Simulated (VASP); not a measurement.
# Rb2TlInCl6 (Fm-3m) in VASP: a series of runs, part 2 of 2

VASP 6.6.1.

### 4 Single point, PBEsol

This run uses another cell than the first one, of 34.91 Å³/atom, 1.070 times its volume.

The input, INCAR:

```
SYSTEM = Rb2TlInCl6
PREC = Accurate
ENCUT = 520
EDIFF = 1E-6
ISMEAR = 0
SIGMA = 0.1
LREAL = .FALSE.
LASPH = .TRUE.
NELM = 100
ALGO = Normal
ISIF = 2
LWAVE = .FALSE.
LCHARG = .FALSE.
GGA = PS
NBANDS = 54
```

The input, KPOINTS:

```
Automatic mesh
0
G
  4 4 4
  0 0 0
```

The input, POSCAR:

```
Rb2TlInCl6
1.0
    0.0000000000      5.5886960000      5.5886960000
    5.5886960000      0.0000000000      5.5886960000
    5.5886960000      5.5886960000      0.0000000000
Rb Tl In Cl
2 1 1 6
Direct
    0.7500000000      0.7500000000      0.7500000000
    0.2500000000      0.2500000000      0.2500000000
    0.5000000000      0.5000000000      0.5000000000
    0.0000000000      0.0000000000      0.0000000000
    0.7719820000      0.2280180000      0.2280180000
    0.2280180000      0.2280180000      0.7719820000
    0.2280180000      0.7719820000      0.7719820000
    0.2280180000      0.7719820000      0.2280180000
    0.7719820000      0.2280180000      0.7719820000
    0.7719820000      0.7719820000      0.2280180000
```

Potentials or basis: VASP PAW PBE potentials, release 64 (Rb_sv, Tl_d, In_d, Cl).

Run with:

```sh
cat potpaw_PBE.64/Rb_sv/POTCAR potpaw_PBE.64/Tl_d/POTCAR potpaw_PBE.64/In_d/POTCAR potpaw_PBE.64/Cl/POTCAR > POTCAR
mpirun -np 1 vasp_std > vasp.out
```

OUTCAR:

```text
SYSTEM = Rb2TlInCl6
   PREC = Accurate
   ENCUT = 520
   EDIFF = 1E-6
   ISMEAR = 0
   LREAL = .FALSE.
   LASPH = .TRUE.
   NELM = 100
   ISIF = 2
   GGA = PS

 ion  position               nearest neighbor table
   1  0.750  0.750  0.750-   7 3.96   9 3.96  10 3.96   5 3.96   8 3.96  10 3.96   5 3.96   6 3.96
                             9 3.96   6 3.96   7 3.96   8 3.96   4 4.84   3 4.84   3 4.84   4 4.84
   2  0.250  0.250  0.250-   5 3.96   9 3.96  10 3.96   7 3.96   8 3.96  10 3.96   6 3.96   7 3.96
                             9 3.96   5 3.96   6 3.96   8 3.96   3 4.84   4 4.84   4 4.84   4 4.84
   3  0.500  0.500  0.500-   5 3.04   6 3.04   7 3.04   8 3.04   9 3.04  10 3.04   2 4.84   2 4.84
                             1 4.84   2 4.84   2 4.84   1 4.84   1 4.84   1 4.84
   4  0.000  0.000  0.000-   5 2.55   6 2.55   7 2.55   8 2.55   9 2.55  10 2.55   1 4.84   1 4.84
                             1 4.84   2 4.84   1 4.84   2 4.84   2 4.84   2 4.84
   5  0.772  0.228  0.228-   4 2.55   3 3.04   2 3.96   1 3.96   1 3.96   2 3.96
   6  0.228  0.228  0.772-   4 2.55   3 3.04   2 3.96   1 3.96   1 3.96   2 3.96
   7  0.228  0.772  0.772-   4 2.55   3 3.04   1 3.96   1 3.96   2 3.96   2 3.96
   8  0.228  0.772  0.228-   4 2.55   3 3.04   2 3.96   1 3.96   1 3.96   2 3.96
   9  0.772  0.228  0.772-   4 2.55   3 3.04   1 3.96   1 3.96   2 3.96   2 3.96
[... 647 lines left out ...]

------------------------ aborting loop because EDIFF is reached ----------------------------------------

  FORCE on cell =-STRESS in cart. coord.  units (eV):
  Direction    XX          YY          ZZ          XY          YZ          ZX
  --------------------------------------------------------------------------------------
  -------------------------------------------------------------------------------------
  Total       -2.9404100     -2.9404100     -2.9404100     -0.0000000     -0.0000000      0.0000000
  in kB      -13.4945069    -13.4945069    -13.4945069     -0.0000000     -0.0000000      0.0000000
  external PRESSURE =     -13.4945069 kB  Pullay stress =       0.0000000 kB

 VOLUME and BASIS-vectors are now :
 -----------------------------------------------------------------------------
  energy-cutoff  :      520.00
  volume of cell :      349.11
      direct lattice vectors                 reciprocal lattice vectors
     0.000000000  5.588696000  5.588696000    -0.089466308  0.089466308  0.089466308
     5.588696000  0.000000000  5.588696000     0.089466308 -0.089466308  0.089466308
     5.588696000  5.588696000  0.000000000     0.089466308  0.089466308 -0.089466308

 POSITION                                       TOTAL-FORCE (eV/Angst)
 -----------------------------------------------------------------------------------
      8.38304      8.38304      8.38304        -0.000000      0.000000     -0.000000
      2.79435      2.79435      2.79435        -0.000000      0.000000     -0.000000
      5.58870      5.58870      5.58870        -0.000000      0.000000     -0.000000
      0.00000      0.00000      0.00000        -0.000000      0.000000     -0.000000
      2.54865      5.58870      5.58870        -0.102590      0.000000     -0.000000
      5.58870      5.58870      2.54865        -0.000000      0.000000     -0.102590
      8.62875      5.58870      5.58870         0.102590      0.000000     -0.000000
      5.58870      2.54865      5.58870        -0.000000     -0.102590     -0.000000
      5.58870      8.62875      5.58870        -0.000000      0.102590     -0.000000
      5.58870      5.58870      8.62875        -0.000000      0.000000      0.102590
 -----------------------------------------------------------------------------------
    total drift:                                0.000000     -0.000000     -0.000000

  FREE ENERGIE OF THE ION-ELECTRON SYSTEM (eV)
  ---------------------------------------------------
  free  energy   TOTEN  =       -33.7696044955 eV

  energy  without entropy=      -33.7696044955  energy(sigma->0) =      -33.76960450
```

It took 4.7 min on 1 thread of Oxide Virtual Turin-like, shared host; peak memory 0.55 GiB.

Results:

- Free energy: -33.7696 eV
- Pressure: -1.3 GPa
- Largest force: 0.103 eV/Å
- Band gap on the k mesh: 2.34 eV, indirect (least direct gap 3.03 eV)

Forces in eV/Å, atoms in the order of the input:
```
Rb   0.000  0.000  0.000
Rb   0.000  0.000  0.000
Tl   0.000  0.000  0.000
In   0.000  0.000  0.000
Cl  -0.103  0.000  0.000
Cl   0.000  0.000 -0.103
Cl   0.103  0.000  0.000
Cl   0.000 -0.103  0.000
Cl   0.000  0.103  0.000
Cl   0.000  0.000  0.103
```

Caveat: the PAW data sets were made with another functional, which shifts forces and pressure a little; spin-orbit coupling is left out, which moves the levels of the heavy elements.

### 5 Relaxation of cell and atoms, PBEsol

This run uses another cell than the first one, of 34.91 Å³/atom, 1.070 times its volume.

The input, INCAR:

```
PREC = Accurate
ENCUT = 600
EDIFF = 1E-6
ISMEAR = 0
SIGMA = 0.02
LREAL = F
LASPH = T
NELM = 80
ALGO = Normal
ISIF = 3
LWAVE = F
LCHARG = F
GGA = PS
IBRION = 2
NSW = 100
EDIFFG = -0.005
```

The input, KPOINTS:

```
Automatic mesh
0
Gamma
  4 4 4
```

POSCAR is that of step 4.

Potentials or basis: VASP PAW PBE potentials, release 64 (Rb_sv, Tl_d, In_d, Cl).

Run with:

```sh
cat potpaw_PBE.64/Rb_sv/POTCAR potpaw_PBE.64/Tl_d/POTCAR potpaw_PBE.64/In_d/POTCAR potpaw_PBE.64/Cl/POTCAR > POTCAR
mpirun -np 1 vasp_std > vasp.out
```

OUTCAR:

```text
PREC = Accurate
   ENCUT = 600
   EDIFF = 1E-6
   ISMEAR = 0
   LREAL = F
   LASPH = T
   NELM = 80
   ISIF = 3
   GGA = PS
   IBRION = 2
   NSW = 100
   EDIFFG = -0.005

 ion  position               nearest neighbor table
   1  0.750  0.750  0.750-   7 3.96   9 3.96  10 3.96   5 3.96   8 3.96  10 3.96   5 3.96   6 3.96
                             9 3.96   6 3.96   7 3.96   8 3.96   4 4.84   3 4.84   3 4.84   4 4.84
   2  0.250  0.250  0.250-   5 3.96   9 3.96  10 3.96   7 3.96   8 3.96  10 3.96   6 3.96   7 3.96
                             9 3.96   5 3.96   6 3.96   8 3.96   3 4.84   4 4.84   4 4.84   4 4.84
   3  0.500  0.500  0.500-   5 3.04   6 3.04   7 3.04   8 3.04   9 3.04  10 3.04   2 4.84   2 4.84
                             1 4.84   2 4.84   2 4.84   1 4.84   1 4.84   1 4.84
   4  0.000  0.000  0.000-   5 2.55   6 2.55   7 2.55   8 2.55   9 2.55  10 2.55   1 4.84   1 4.84
                             1 4.84   2 4.84   1 4.84   2 4.84   2 4.84   2 4.84
   5  0.772  0.228  0.228-   4 2.55   3 3.04   2 3.96   1 3.96   1 3.96   2 3.96
   6  0.228  0.228  0.772-   4 2.55   3 3.04   2 3.96   1 3.96   1 3.96   2 3.96
   7  0.228  0.772  0.772-   4 2.55   3 3.04   1 3.96   1 3.96   2 3.96   2 3.96
   8  0.228  0.772  0.228-   4 2.55   3 3.04   2 3.96   1 3.96   1 3.96   2 3.96
   9  0.772  0.228  0.772-   4 2.55   3 3.04   1 3.96   1 3.96   2 3.96   2 3.96
  10  0.772  0.772  0.228-   4 2.55   3 3.04   1 3.96   1 3.96   2 3.96   2 3.96

  LATTYP: Found a face centered cubic cell.
 ALAT       =    11.1773920000

  Lattice vectors:

 A1 = (   0.0000000000,   5.5886960000,   5.5886960000)
 A2 = (   5.5886960000,   0.0000000000,   5.5886960000)
 A3 = (   5.5886960000,   5.5886960000,   0.0000000000)

Analysis of symmetry for initial positions (statically):
[... 5 lines left out ...]
 face centered cubic supercell.

 Subroutine GETGRP returns: Found 48 space group operations
 (whereof 48 operations were pure point group operations)
 out of a pool of 48 trial point group operations.

The static configuration has the point symmetry O_h .

Analysis of symmetry for dynamics (positions and initial velocities):
[... 5 lines left out ...]
 face centered cubic supercell.

 Subroutine GETGRP returns: Found 48 space group operations
 (whereof 48 operations were pure point group operations)
 out of a pool of 48 trial point group operations.

The dynamic configuration has the point symmetry O_h .

 Subroutine INISYM returns: Found 48 space group operations
 (whereof 48 operations are pure point group operations),
 and found     1 'primitive' translations

----------------------------------------------------------------------------------------

                                     Primitive cell

  volume of cell :     349.1093

  direct lattice vectors                    reciprocal lattice vectors
     0.000000000  5.588696000  5.588696000    -0.089466308  0.089466308  0.089466308
     5.588696000  0.000000000  5.588696000     0.089466308 -0.089466308  0.089466308
     5.588696000  5.588696000  0.000000000     0.089466308  0.089466308 -0.089466308

  length of vectors
     7.903609679  7.903609679  7.903609679     0.154960192  0.154960192  0.154960192

  position of ions in fractional coordinates (direct lattice)
     0.750000000  0.750000000  0.750000000
     0.250000000  0.250000000  0.250000000
     0.500000000  0.500000000  0.500000000
     0.000000000  0.000000000  0.000000000
     0.771982000  0.228018000  0.228018000
     0.228018000  0.228018000  0.771982000
     0.228018000  0.771982000  0.771982000
     0.228018000  0.771982000  0.228018000
     0.771982000  0.228018000  0.771982000
     0.771982000  0.771982000  0.228018000

  ion indices of the primitive-cell ions
   primitive index   ion index
[... 25 lines left out ...]

  Length of vectors
     0.038740048  0.038740048  0.038740048

  Shift w.r.t. Gamma in fractional coordinates (k-lattice)
     0.000000000  0.000000000  0.000000000

 Subroutine IBZKPT returns following result:
 ===========================================

 Found      8 irreducible k-points:

 Following reciprocal coordinates:
            Coordinates               Weight
  0.000000  0.000000  0.000000      1.000000
  0.250000  0.000000  0.000000      8.000000
  0.500000  0.000000  0.000000      4.000000
  0.250000  0.250000  0.000000      6.000000
  0.500000  0.250000  0.000000     24.000000
 -0.250000  0.250000  0.000000     12.000000
  0.500000  0.500000  0.000000      3.000000
 -0.250000  0.500000  0.250000      6.000000
   k-points           NKPTS =      8   k-points in BZ     NKDIM =      8   number of bands    NBANDS=     51
   number of dos      NEDOS =    301   number of ions     NIONS =     10
   total plane-waves  NPLWV = 262144
   dimension x,y,z NGX =    64 NGY =   64 NGZ =   64
   dimension x,y,z NGXF=   128 NGYF=  128 NGZF=  128
   ions per type =               2   1   1   6
   NGX,Y,Z   is equivalent  to a cutoff of  13.46, 13.46, 13.46 a.u.
   NGXF,Y,Z  is equivalent  to a cutoff of  26.92, 26.92, 26.92 a.u.
 SYSTEM =  unknown system
   PREC   = accura    normal or accurate (medium, high low for compatibility)
   ISTART =      0    job   : 0-new  1-cont  2-samecut
   ICHARG =      2    charge: 1-file 2-atom 10-const
   ISPIN  =      1    spin polarized calculation?
   LNONCOLLINEAR =      F non collinear calculations
   LSORBIT =      F    spin-orbit coupling
   LASPH  =      T    aspherical Exc in radial PAW
   ENCUT  =  600.0 eV  44.10 Ry    6.64 a.u.  15.79 15.79 15.79*2*pi/ulx,y,z
   NELM   =     80;   NELMIN=  2; NELMDL= -5     # of ELM steps
   EDIFF  = 0.1E-05   stopping-criterion for ELM
   LREAL  =      F    real-space projection
   EDIFFG = -.5E-02   stopping-criterion for IOM
   NSW    =    100    number of steps for IOM
   IBRION =      2    ionic relax: 0-MD 1-quasi-New 2-CG
   NFREE  =      1    steps in history (QN), initial steepest desc. (CG)
   ISIF   =      3    stress and relaxation
   ISYM   =      2    0-nonsym 1-usesym 2-fastsym
   POTIM  = 0.5000    time-step for ionic-motion
   TEBEG  =    0.0;   TEEND  =   0.0 temperature during run
   PSTRESS=    0.0 pullay stress
   NELECT =      86.0000    total number of electrons
   NUPDOWN=      -1.0000    fix difference up-down
   EMIN   =  10.00;   EMAX   =-10.00  energy-range for DOS
   EFERMI =   0.00;   METHOD = LEGACY
   ISMEAR =     0;   SIGMA  =   0.02  broadening in eV -4-tet -1-fermi 0-gaus
   EFERMI_NEDOS =   21; number of points for ismear=-14 and -15
   IALGO  =     38    algorithm
   IMIX   =      4    mixing-type and parameters
     AMIX     =   0.40;   BMIX     =  1.00
     AMIX_MAG =   1.60;   BMIX_MAG =  1.00
  volume/ion in A,a.u.               =      34.91       235.59
  Fermi-wavevector in a.u.,A,eV,Ry     =   1.026252  1.939334 14.329551  1.053192
  Thomas-Fermi vector in A             =   2.160135
   LORBIT       =      0    0 simple, 1 ext, 2 COOP (PROOUT), +10 PAW based schemes
   GGA     = PS    functional components
   LHFCALC =     F    Hartree Fock is set to
   AEXX    =    0.0000 exact exchange contribution
   IVDW    =     0    specifies the selected vdW correction
   LEPSILON=     F    determine dielectric tensor
   LRPA    =     F    only Hartree local field effects (RPA)
 conjugate gradient relaxation of ions
 non-spin polarized calculation
 Gauss-broadening in eV      SIGMA  =   0.02
  energy-cutoff  :      600.00
  volume of cell :      349.11
 maximum number of plane-waves:     11702
   NGX = 31   NGY = 31   NGZ = 31

--------------------------------------- Ionic step        1  -------------------------------------------

 number of electron      86.0000003 magnetization

 Free energy of the ion-electron system (eV)
  ---------------------------------------------------
  ext. energy  EPLUGINS =         0.00000000
  ---------------------------------------------------
  free energy    TOTEN  =       -33.77076260 eV

  energy without entropy =      -33.77076260  energy(sigma->0) =      -33.77076260

------------------------ aborting loop because EDIFF is reached ----------------------------------------

  FORCE on cell =-STRESS in cart. coord.  units (eV):
  Direction    XX          YY          ZZ          XY          YZ          ZX
  --------------------------------------------------------------------------------------
  -------------------------------------------------------------------------------------
  Total       -2.8694937     -2.8694937     -2.8694937      0.0000000     -0.0000000      0.0000000
  in kB      -13.1690485    -13.1690485    -13.1690485      0.0000000     -0.0000000      0.0000000
  external PRESSURE =     -13.1690485 kB  Pullay stress =       0.0000000 kB
[... 207 lines left out ...]
--------------------------------------- Ionic step        6  -------------------------------------------

 number of electron      86.0000001 magnetization

 Free energy of the ion-electron system (eV)
  ---------------------------------------------------
  ext. energy  EPLUGINS =         0.00000000
  ---------------------------------------------------
  free energy    TOTEN  =       -33.86349950 eV

  energy without entropy =      -33.86349950  energy(sigma->0) =      -33.86349950

 E-fermi :   0.7155     XC(G=0):  -7.9051

 val. band max:        0.6214375796   @ k =   0.5000   0.5000   0.0000
 cond. band min:       2.8057492097   @ k =   0.5000   0.0000   0.0000
 fundamental gap:      2.1843116301
 Fermi energy:         0.7154913510

 k-point     1 :       0.0000    0.0000    0.0000
  band No.  band energies     occupation
      1     -25.2606      2.00000
      2     -25.2593      2.00000
      3     -14.0231      2.00000
      4     -14.0231      2.00000
      5     -13.8834      2.00000
      6     -13.3535      2.00000
[... 458 lines left out ...]
  FREE ENERGIE OF THE ION-ELECTRON SYSTEM (eV)
  ---------------------------------------------------
  free  energy   TOTEN  =       -33.8634994958 eV

  energy  without entropy=      -33.8634994958  energy(sigma->0) =      -33.86349950

 reached required accuracy - stopping structural energy minimisation
```

It took 19 min on 1 thread of Oxide Virtual Turin-like, shared host; peak memory 0.69 GiB.

Results:

```yaml
Free_energy: -33.8635 eV
Relaxed_volume: 32.63 Å³/atom
Relaxed_cell: a = 7.727 Å, b = 7.727 Å, c = 7.727 Å, α = 60.00°, β = 60.00°, γ = 60.00°
Space_group_after_relaxing_to_0.05_Å: Fm-3m (No. 225)
Energy_gained_by_relaxing: 9.3 meV/atom
Ionic_steps: 6
Pressure_after_relaxing: 0.0 GPa
Largest_force_after_relaxing: 0.004 eV/Å
Band_gap_on_the_k_mesh: 2.18 eV, indirect (least direct gap 2.95 eV)
```

Forces in eV/Å, atoms in the order of the input:
```
Rb   0.000  0.000  0.000
Rb   0.000  0.000  0.000
Tl   0.000  0.000  0.000
In   0.000  0.000  0.000
Cl   0.004  0.000  0.000
Cl   0.000  0.000  0.004
Cl  -0.004  0.000  0.000
Cl   0.000  0.004  0.000
Cl   0.000 -0.004  0.000
Cl   0.000  0.000 -0.004
```

Step by step:
```tsv
step	energy change (eV)	largest force (eV/Å)	pressure (GPa)	volume (Å³)
1	0.0000	0.1021	-1.32	349.11
2	-0.0733	0.1418	-0.30	334.81
3	-0.0755	0.1945	-0.07	332.11
4	-0.0852	0.1295	-0.05	330.10
5	-0.0923	0.0254	0.04	325.36
6	-0.0927	0.0042	0.02	326.27
```

Final structure:
```cif
data_structure
_symmetry_space_group_name_H-M 'P 1'
_symmetry_Int_Tables_number 1
_cell_length_a 7.7273
_cell_length_b 7.7273
_cell_length_c 7.7273
_cell_angle_alpha 60.000
_cell_angle_beta 60.000
_cell_angle_gamma 60.000
_cell_volume 326.27
loop_
_atom_site_label
_atom_site_type_symbol
_atom_site_fract_x
_atom_site_fract_y
_atom_site_fract_z
_atom_site_occupancy
Rb1 Rb 0.75000 0.75000 0.75000 1
Rb2 Rb 0.25000 0.25000 0.25000 1
Tl1 Tl 0.50000 0.50000 0.50000 1
In1 In 0.00000 0.00000 0.00000 1
Cl1 Cl 0.77004 0.22996 0.22996 1
Cl2 Cl 0.22996 0.22996 0.77004 1
Cl3 Cl 0.22996 0.77004 0.77004 1
Cl4 Cl 0.22996 0.77004 0.22996 1
Cl5 Cl 0.77004 0.22996 0.77004 1
Cl6 Cl 0.77004 0.77004 0.22996 1
```

Caveat: the PAW data sets were made with another functional, which shifts forces and pressure a little; spin-orbit coupling is left out, which moves the levels of the heavy elements. Expect the measured gap to be larger: semilocal functionals such as PBEsol lack the derivative discontinuity.

### 6 The runs side by side

```csv
task,cell,cutoff (eV),smearing,gap on the mesh (eV),pressure (GPa)
single point,"a = 7.727 Å, angles 60.0°, 10 atoms",520,gaussian 0.02 eV,2.18,0.0
single point,"a = 7.727 Å, angles 60.0°, 10 atoms",520,gaussian 0.05 eV,2.18,0.0
single point,"a = 7.904 Å, angles 60.0°, 10 atoms",520,gaussian 0.1 eV,2.34,-1.3
relaxation of cell and atoms,"relaxed from a = 7.904 Å, angles 60.0°, 10 atoms",600,gaussian 0.02 eV,2.18,0.0
```

Alike in all rows: level PBEsol; potentials or basis VASP PAW PBE potentials, release 64 (Rb_sv, Tl_d, In_d, Cl); no spin polarisation; k mesh 4 × 4 × 4.

Caveats: the PAW data sets were made with another functional, which shifts forces and pressure a little; spin-orbit coupling is left out, which moves the levels of the heavy elements.

Absolute energies hang on the potentials; compare differences alone.
